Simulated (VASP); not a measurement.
# Ga16As15 (a cell with a defect) in VASP: single point with PBE

Aim: the single point of Ga16As15 (a cell with a defect) with PBE.

Everything below comes from runs of VASP 6.6.1. Logs are shortened: lines on timing, memory, paths and dates and some standing lists are left out, and cuts for length are marked.

**1. The cell of the first run**

The cell holds a defect, 31 atoms: a = 9.814 Å, b = 9.814 Å, c = 9.814 Å, α = 109.47°, β = 109.47°, γ = 109.47°.

**2. Single point, PBE, collinear spin**

Contents of INCAR:

```
PREC     = Accurate       # precision mode
ENCUT    = 400            # plane-wave cutoff, eV
EDIFF    = 1E-6           # SCF threshold, eV
ISMEAR   = -1             # smearing method
SIGMA    = 0.01           # smearing width, eV
LREAL    = Auto         
LASPH    = True           # aspherical terms in the spheres
NELM     = 200            # most SCF steps
ALGO     = Normal         # electronic algorithm
ISIF     = 2              # what is computed and relaxed
LWAVE    = False          # write WAVECAR
LCHARG   = False          # write CHGCAR
ISPIN    = 2              # spin polarisation
MAGMOM   = 0.05 0.01 0 0.01 0 0.05 0.05 0 0.01 0.05 0.01 0 0.01 0.01 0 0.01 0.03 0.03 0.03 0.03 0 0 0 0.03 0.03 0.03 0.03 0 0.03 0 0.03 # initial moments
LORBIT   = 11             # projections on sites
NUPDOWN  = 1.0            # fixed moment
GGA      = PE             # functional
NBANDS   = 166            # bands
GGA_COMPAT= False
```

Contents of KPOINTS:

```
Automatic mesh
0
Gamma
  1 1 1
  0.25 0.25 0.25
```

Contents of POSCAR:

```
Ga16As15
1.0
   -5.6661210549      5.6661210549     -5.6661210549
    5.6661210549      5.6661210549      5.6661210549
    5.6661210549     -5.6661210549     -5.6661210549
Ga As
16 15
Direct
    0.0500737852      0.0242073294      0.0246127871
    0.0031035888      0.2494742608      0.7550326758
   -0.0132114023      0.4983588969      0.4986893896
    0.0032541703      0.7550120715      0.2500800346
    0.2497302785      0.0019049797      0.7394044031
    0.2497077587      0.2758010473      0.4768811921
    0.2494864025      0.4773380530      0.2759956012
    0.2496368329      0.7392433425      0.0021786301
    0.4960711642      0.0013234482      0.4963809980
    0.4487988932      0.2238583288      0.2238888123
    0.4961195206      0.4959301645      0.0014552429
    0.5123631551      0.7610525875      0.7613980761
    0.7548786589      0.0045268505      0.2508680482
    0.7547201666      0.2503947216      0.0044943719
    0.7445139343      0.4991991755      0.7456013554
    0.7445134555      0.7452561466      0.4993317454
    0.0016368505     -0.0028642157      0.7482481837
    0.0004551448      0.2551461516      0.5034708314
    0.0000290863      0.5031357742      0.2552516847
    0.0015541535      0.7478570312     -0.0024212268
    0.2497397474      0.0173384621      0.4898995684
    0.2496454221      0.4894822200      0.0173106969
    0.2496209487      0.7500550886      0.7503688326
    0.4976644519     -0.0038950120      0.2455666128
    0.4976693622      0.2451791190     -0.0038014496
    0.4990039252      0.5043239517      0.7526597924
    0.4991166648      0.7525626715      0.5046905897
    0.7776838485      0.0106969053      0.0110167722
    0.7497048966      0.2502726136      0.7506032374
    0.7214334245      0.4825979283      0.4828920564
    0.7495126986      0.7502563297      0.2504108632
```

Potentials or basis: VASP PAW PBE potentials, release 64 (Ga_d, As).

Started as:

```sh
$ cat potpaw_PBE.64/Ga_d/POTCAR potpaw_PBE.64/As/POTCAR > POTCAR
$ mpirun -np 1 vasp_std > vasp.out
```

OUTCAR:

```text
PREC = Accurate
   ENCUT = 400
   EDIFF = 1E-6
   ISMEAR = -1
   LREAL = Auto
   LASPH = True
   NELM = 200
   ISIF = 2
   ISPIN = 2
   LORBIT = 11
   NUPDOWN = 1.0
   GGA = PE

 ion  position               nearest neighbor table
   1  0.050  0.024  0.025-  20 2.50  17 2.50  28 2.59
   2  0.003  0.249  0.755-  17 2.45  22 2.46  29 2.48  18 2.48
   3  0.987  0.498  0.499-  18 2.45  19 2.45  30 2.51  23 2.51
   4  0.003  0.755  0.250-  20 2.45  21 2.46  31 2.48  19 2.48
   5  0.250  0.002  0.739-  25 2.45  17 2.45  21 2.50  23 2.51
   6  0.250  0.276  0.477-  26 2.49  18 2.49  21 2.58
   7  0.249  0.477  0.276-  19 2.49  27 2.49  22 2.58
   8  0.250  0.739  0.002-  20 2.45  24 2.45  22 2.50  23 2.51
   9  0.496  0.001  0.496-  24 2.45  21 2.46  29 2.48  27 2.48
  10  0.449  0.224  0.224-  25 2.50  24 2.50  30 2.59
  11  0.496  0.496  0.001-  25 2.45  22 2.46  31 2.48  26 2.48
  12  0.512  0.761  0.761-  26 2.45  27 2.45  28 2.51  23 2.51
  13  0.755  0.005  0.251-  18 2.45  28 2.46  31 2.48  24 2.48
  14  0.755  0.250  0.004-  19 2.45  28 2.46  29 2.48  25 2.48
  15  0.745  0.499  0.746-  26 2.45  30 2.46  29 2.48  20 2.48
  16  0.745  0.745  0.499-  27 2.45  30 2.46  31 2.48  17 2.48
[... 13 lines left out ...]
  30  0.721  0.483  0.483-  15 2.46  16 2.46   3 2.51  10 2.59
  31  0.750  0.750  0.250-  11 2.48  16 2.48   4 2.48  13 2.48

  LATTYP: Found a body centered cubic cell.
 ALAT       =    11.3322421098

  Lattice vectors:

 A1 = (  -5.6661210549,   5.6661210549,  -5.6661210549)
 A2 = (   5.6661210549,   5.6661210549,   5.6661210549)
 A3 = (   5.6661210549,  -5.6661210549,  -5.6661210549)

Analysis of symmetry for initial positions (statically):
=====================================================================
 Subroutine PRICEL returns:
 Original cell was already a primitive cell.

 Routine SETGRP: Setting up the symmetry group for a
 body centered cubic supercell.

 Subroutine GETGRP returns: Found  1 space group operations
 (whereof  1 operations were pure point group operations)
 out of a pool of 48 trial point group operations.

The static configuration has the point symmetry C_1 .

Analysis of symmetry for dynamics (positions and initial velocities):
=====================================================================
 Subroutine PRICEL returns:
 Original cell was already a primitive cell.

 Routine SETGRP: Setting up the symmetry group for a
 body centered cubic supercell.

 Subroutine GETGRP returns: Found  1 space group operations
 (whereof  1 operations were pure point group operations)
 out of a pool of 48 trial point group operations.

The dynamic configuration has the point symmetry C_1 .

Analysis of structural, dynamic, and magnetic symmetry:
=====================================================================
 Subroutine PRICEL returns:
 Original cell was already a primitive cell.

[... 189 lines left out ...]
 E-fermi :   3.4369     XC(G=0):  -9.4369

 val. band max:        4.0303265092   @ k =   0.2500   0.2500   0.2500
 cond. band min:       4.2120960831   @ k =   0.2500   0.2500   0.2500
 fundamental gap:      0.1817695739
 Fermi energy:         4.2984566793

 spin component 1

 k-point     1 :       0.2500    0.2500    0.2500
  band No.  band energies     occupation
      1     -11.2710      1.00000
      2     -11.2654      1.00000
      3     -11.2642      1.00000
      4     -11.2629      1.00000
      5     -11.2616      1.00000
      6     -11.2519      1.00000
[... 145 lines left out ...]
    152       5.8156      0.00000
    153       5.8752      0.00000
 Fermi energy:         3.4369250267

 spin component 2

 k-point     1 :       0.2500    0.2500    0.2500
  band No.  band energies     occupation
      1     -11.2629      1.00000
      2     -11.2577      1.00000
      3     -11.2567      1.00000
      4     -11.2559      1.00000
      5     -11.2490      1.00000
      6     -11.2463      1.00000
[... 145 lines left out ...]
    152       5.8379      0.00000
    153       5.8896      0.00000
 [bands above 153 left out]

------------------------ aborting loop because EDIFF is reached ----------------------------------------

  FORCE on cell =-STRESS in cart. coord.  units (eV):
  Direction    XX          YY          ZZ          XY          YZ          ZX
  --------------------------------------------------------------------------------------
  -------------------------------------------------------------------------------------
  Total        9.6405157      2.2344845      2.2154165     -0.0141381      0.1038348     -0.0023159
  in kB       21.2272294      4.9200600      4.8780744     -0.0311304      0.2286314     -0.0050993
  external PRESSURE =      10.3417879 kB  Pullay stress =       0.0000000 kB

 VOLUME and BASIS-vectors are now :
 -----------------------------------------------------------------------------
  energy-cutoff  :      400.00
  volume of cell :      727.64
      direct lattice vectors                 reciprocal lattice vectors
    -5.666121055  5.666121055 -5.666121055     0.000000000  0.088243791 -0.088243791
     5.666121055  5.666121055  5.666121055     0.088243791  0.088243791  0.000000000
     5.666121055 -5.666121055 -5.666121055     0.088243791  0.000000000 -0.088243791

 POSITION                                       TOTAL-FORCE (eV/Angst)
 -----------------------------------------------------------------------------------
     -0.00710      0.28143     -0.28602         0.010423      0.004474     -0.000767
      5.67407     -2.84697     -2.88214        -0.000446      0.005828     -0.006884
      0.05813      5.58939     -5.59314         0.002325      0.000486      0.002674
      5.67654      2.87944      2.84257         0.000564      0.000588      0.001665
      2.78535     -2.76376     -5.59376        -0.002145     -0.007274      0.001568
      2.84991      0.27553     -2.55422        -0.011173      0.008157      0.008310
[... 23 lines left out ...]
      1.38285      4.08606     -4.08940        -0.013170     -0.002699      0.008607
      1.42307      7.07901     -1.41464         0.010129     -0.001977     -0.001121
 -----------------------------------------------------------------------------------
    total drift:                                0.029153     -0.027579      0.007808

  FREE ENERGIE OF THE ION-ELECTRON SYSTEM (eV)
  ---------------------------------------------------
  free  energy   TOTEN  =      -122.6997186411 eV

  energy  without entropy=     -122.6997186411  energy(sigma->0) =     -122.69971864

 total charge

# of ion       s       p       d       tot
------------------------------------------
    1        0.928   0.627   9.966  11.521
    2        0.874   0.787   9.992  11.653
    3        0.874   0.775   9.989  11.638
    4        0.874   0.787   9.992  11.653
    5        0.874   0.776   9.989  11.639
    6        0.928   0.628   9.966  11.523
[... 23 lines left out ...]
   30        1.211   1.566   0.027   2.804
   31        1.203   1.592   0.028   2.822
--------------------------------------------------
tot         32.316  35.663 160.182 228.161

 magnetization (x)

# of ion       s       p       d       tot
------------------------------------------
    1        0.024   0.032   0.003   0.058
    2        0.001   0.005   0.002   0.007
    3       -0.000   0.001   0.000   0.001
    4        0.001   0.005   0.002   0.007
    5       -0.000   0.001   0.000   0.001
    6        0.025   0.033   0.003   0.060
[... 23 lines left out ...]
   30       -0.000   0.002   0.000   0.002
   31        0.001   0.028  -0.000   0.029
--------------------------------------------------
tot          0.120   0.427   0.030   0.577
```

OSZICAR:

```text
N       E                     dE             d eps       ncg     rms          rms(c)
DAV:   1     0.300737000481E+04    0.30074E+04   -0.99770E+04   664   0.207E+03
DAV:   2     0.486793628226E+03   -0.25206E+04   -0.24645E+04   720   0.585E+02
DAV:   3    -0.545248527837E+02   -0.54132E+03   -0.49535E+03   768   0.195E+02
DAV:   4    -0.122528359758E+03   -0.68004E+02   -0.66376E+02   840   0.646E+01
DAV:   5    -0.125189866990E+03   -0.26615E+01   -0.26457E+01   792   0.142E+01    0.117E+01
DAV:   6    -0.122888295942E+03    0.23016E+01   -0.52438E+00   920   0.125E+01    0.645E+00
DAV:   7    -0.122662309248E+03    0.22599E+00   -0.30263E+00   720   0.414E+00    0.197E+00
DAV:   8    -0.122679544885E+03   -0.17236E-01   -0.51648E-01   776   0.474E+00    0.102E+00
DAV:   9    -0.122695580751E+03   -0.16036E-01   -0.89594E-02   776   0.249E+00    0.327E-01
DAV:  10    -0.122697474324E+03   -0.18936E-02   -0.17888E-02   784   0.980E-01    0.160E-01
DAV:  11    -0.122698879408E+03   -0.14051E-02   -0.58182E-03   728   0.563E-01    0.991E-02
DAV:  12    -0.122699547433E+03   -0.66802E-03   -0.18062E-03   720   0.523E-01    0.302E-02
DAV:  13    -0.122699676819E+03   -0.12939E-03   -0.64966E-04   752   0.204E-01    0.169E-02
DAV:  14    -0.122699706033E+03   -0.29215E-04   -0.29224E-04   728   0.124E-01    0.973E-03
DAV:  15    -0.122699712072E+03   -0.60383E-05   -0.90694E-05   800   0.106E-01    0.502E-03
DAV:  16    -0.122699718506E+03   -0.64347E-05   -0.63093E-05  1016   0.298E-02    0.442E-03
DAV:  17    -0.122699718641E+03   -0.13479E-06   -0.12576E-06   384   0.902E-03
   1 F= -.12269972E+03 E0= -.12269972E+03  d E =-.415642E-11  mag=     1.0000
```

Wall time 19 min (1 thread of Intel Xeon 8259CL, shared host); peak memory 0.79 GiB.

What came out:

| Quantity | Value |
| --- | --- |
| Free energy | -122.6997 eV |
| Pressure | 1.0 GPa |
| Largest force | 0.022 eV/Å |
| Net moment | 1.00 μB per cell |
| Site moments | Ga +0.06, +0.01, +0.00 (each value once); As +0.03, +0.00, -0.00 (each value once) μB |
| Valence electrons inside the program's atomic spheres | Ga 11.52, 11.65, 11.64 (each value once); As 2.83, 2.81, 2.80, 2.82 (each value once) |

Forces on the atoms (eV/Å):
```
Ga   0.010  0.004 -0.001
Ga   0.000  0.006 -0.007
Ga   0.002  0.000  0.003
Ga   0.001  0.001  0.002
Ga  -0.002 -0.007  0.002
Ga  -0.011  0.008  0.008
Ga  -0.020 -0.002 -0.009
Ga  -0.005 -0.001 -0.005
Ga  -0.003  0.005  0.002
Ga   0.011 -0.009 -0.008
Ga   0.004 -0.001  0.006
Ga   0.002  0.005  0.000
Ga   0.000 -0.003  0.001
Ga   0.000 -0.001 -0.007
Ga  -0.002 -0.002  0.000
Ga   0.002  0.000 -0.002
As  -0.007  0.003  0.003
As  -0.003 -0.005  0.008
As   0.003 -0.004 -0.003
As  -0.007  0.007 -0.003
As   0.007  0.000  0.003
As   0.010 -0.002 -0.002
As   0.018 -0.006  0.005
As  -0.006  0.001 -0.002
As  -0.006  0.004  0.001
As   0.001  0.006 -0.001
As   0.007 -0.002 -0.008
As  -0.009  0.006 -0.003
As   0.008 -0.006  0.010
As  -0.013 -0.003  0.009
As   0.010 -0.002 -0.001
```

Caveat: the k points lie up to 0.78 Å⁻¹ apart; the total moment is fixed, so each spin has its own Fermi level.
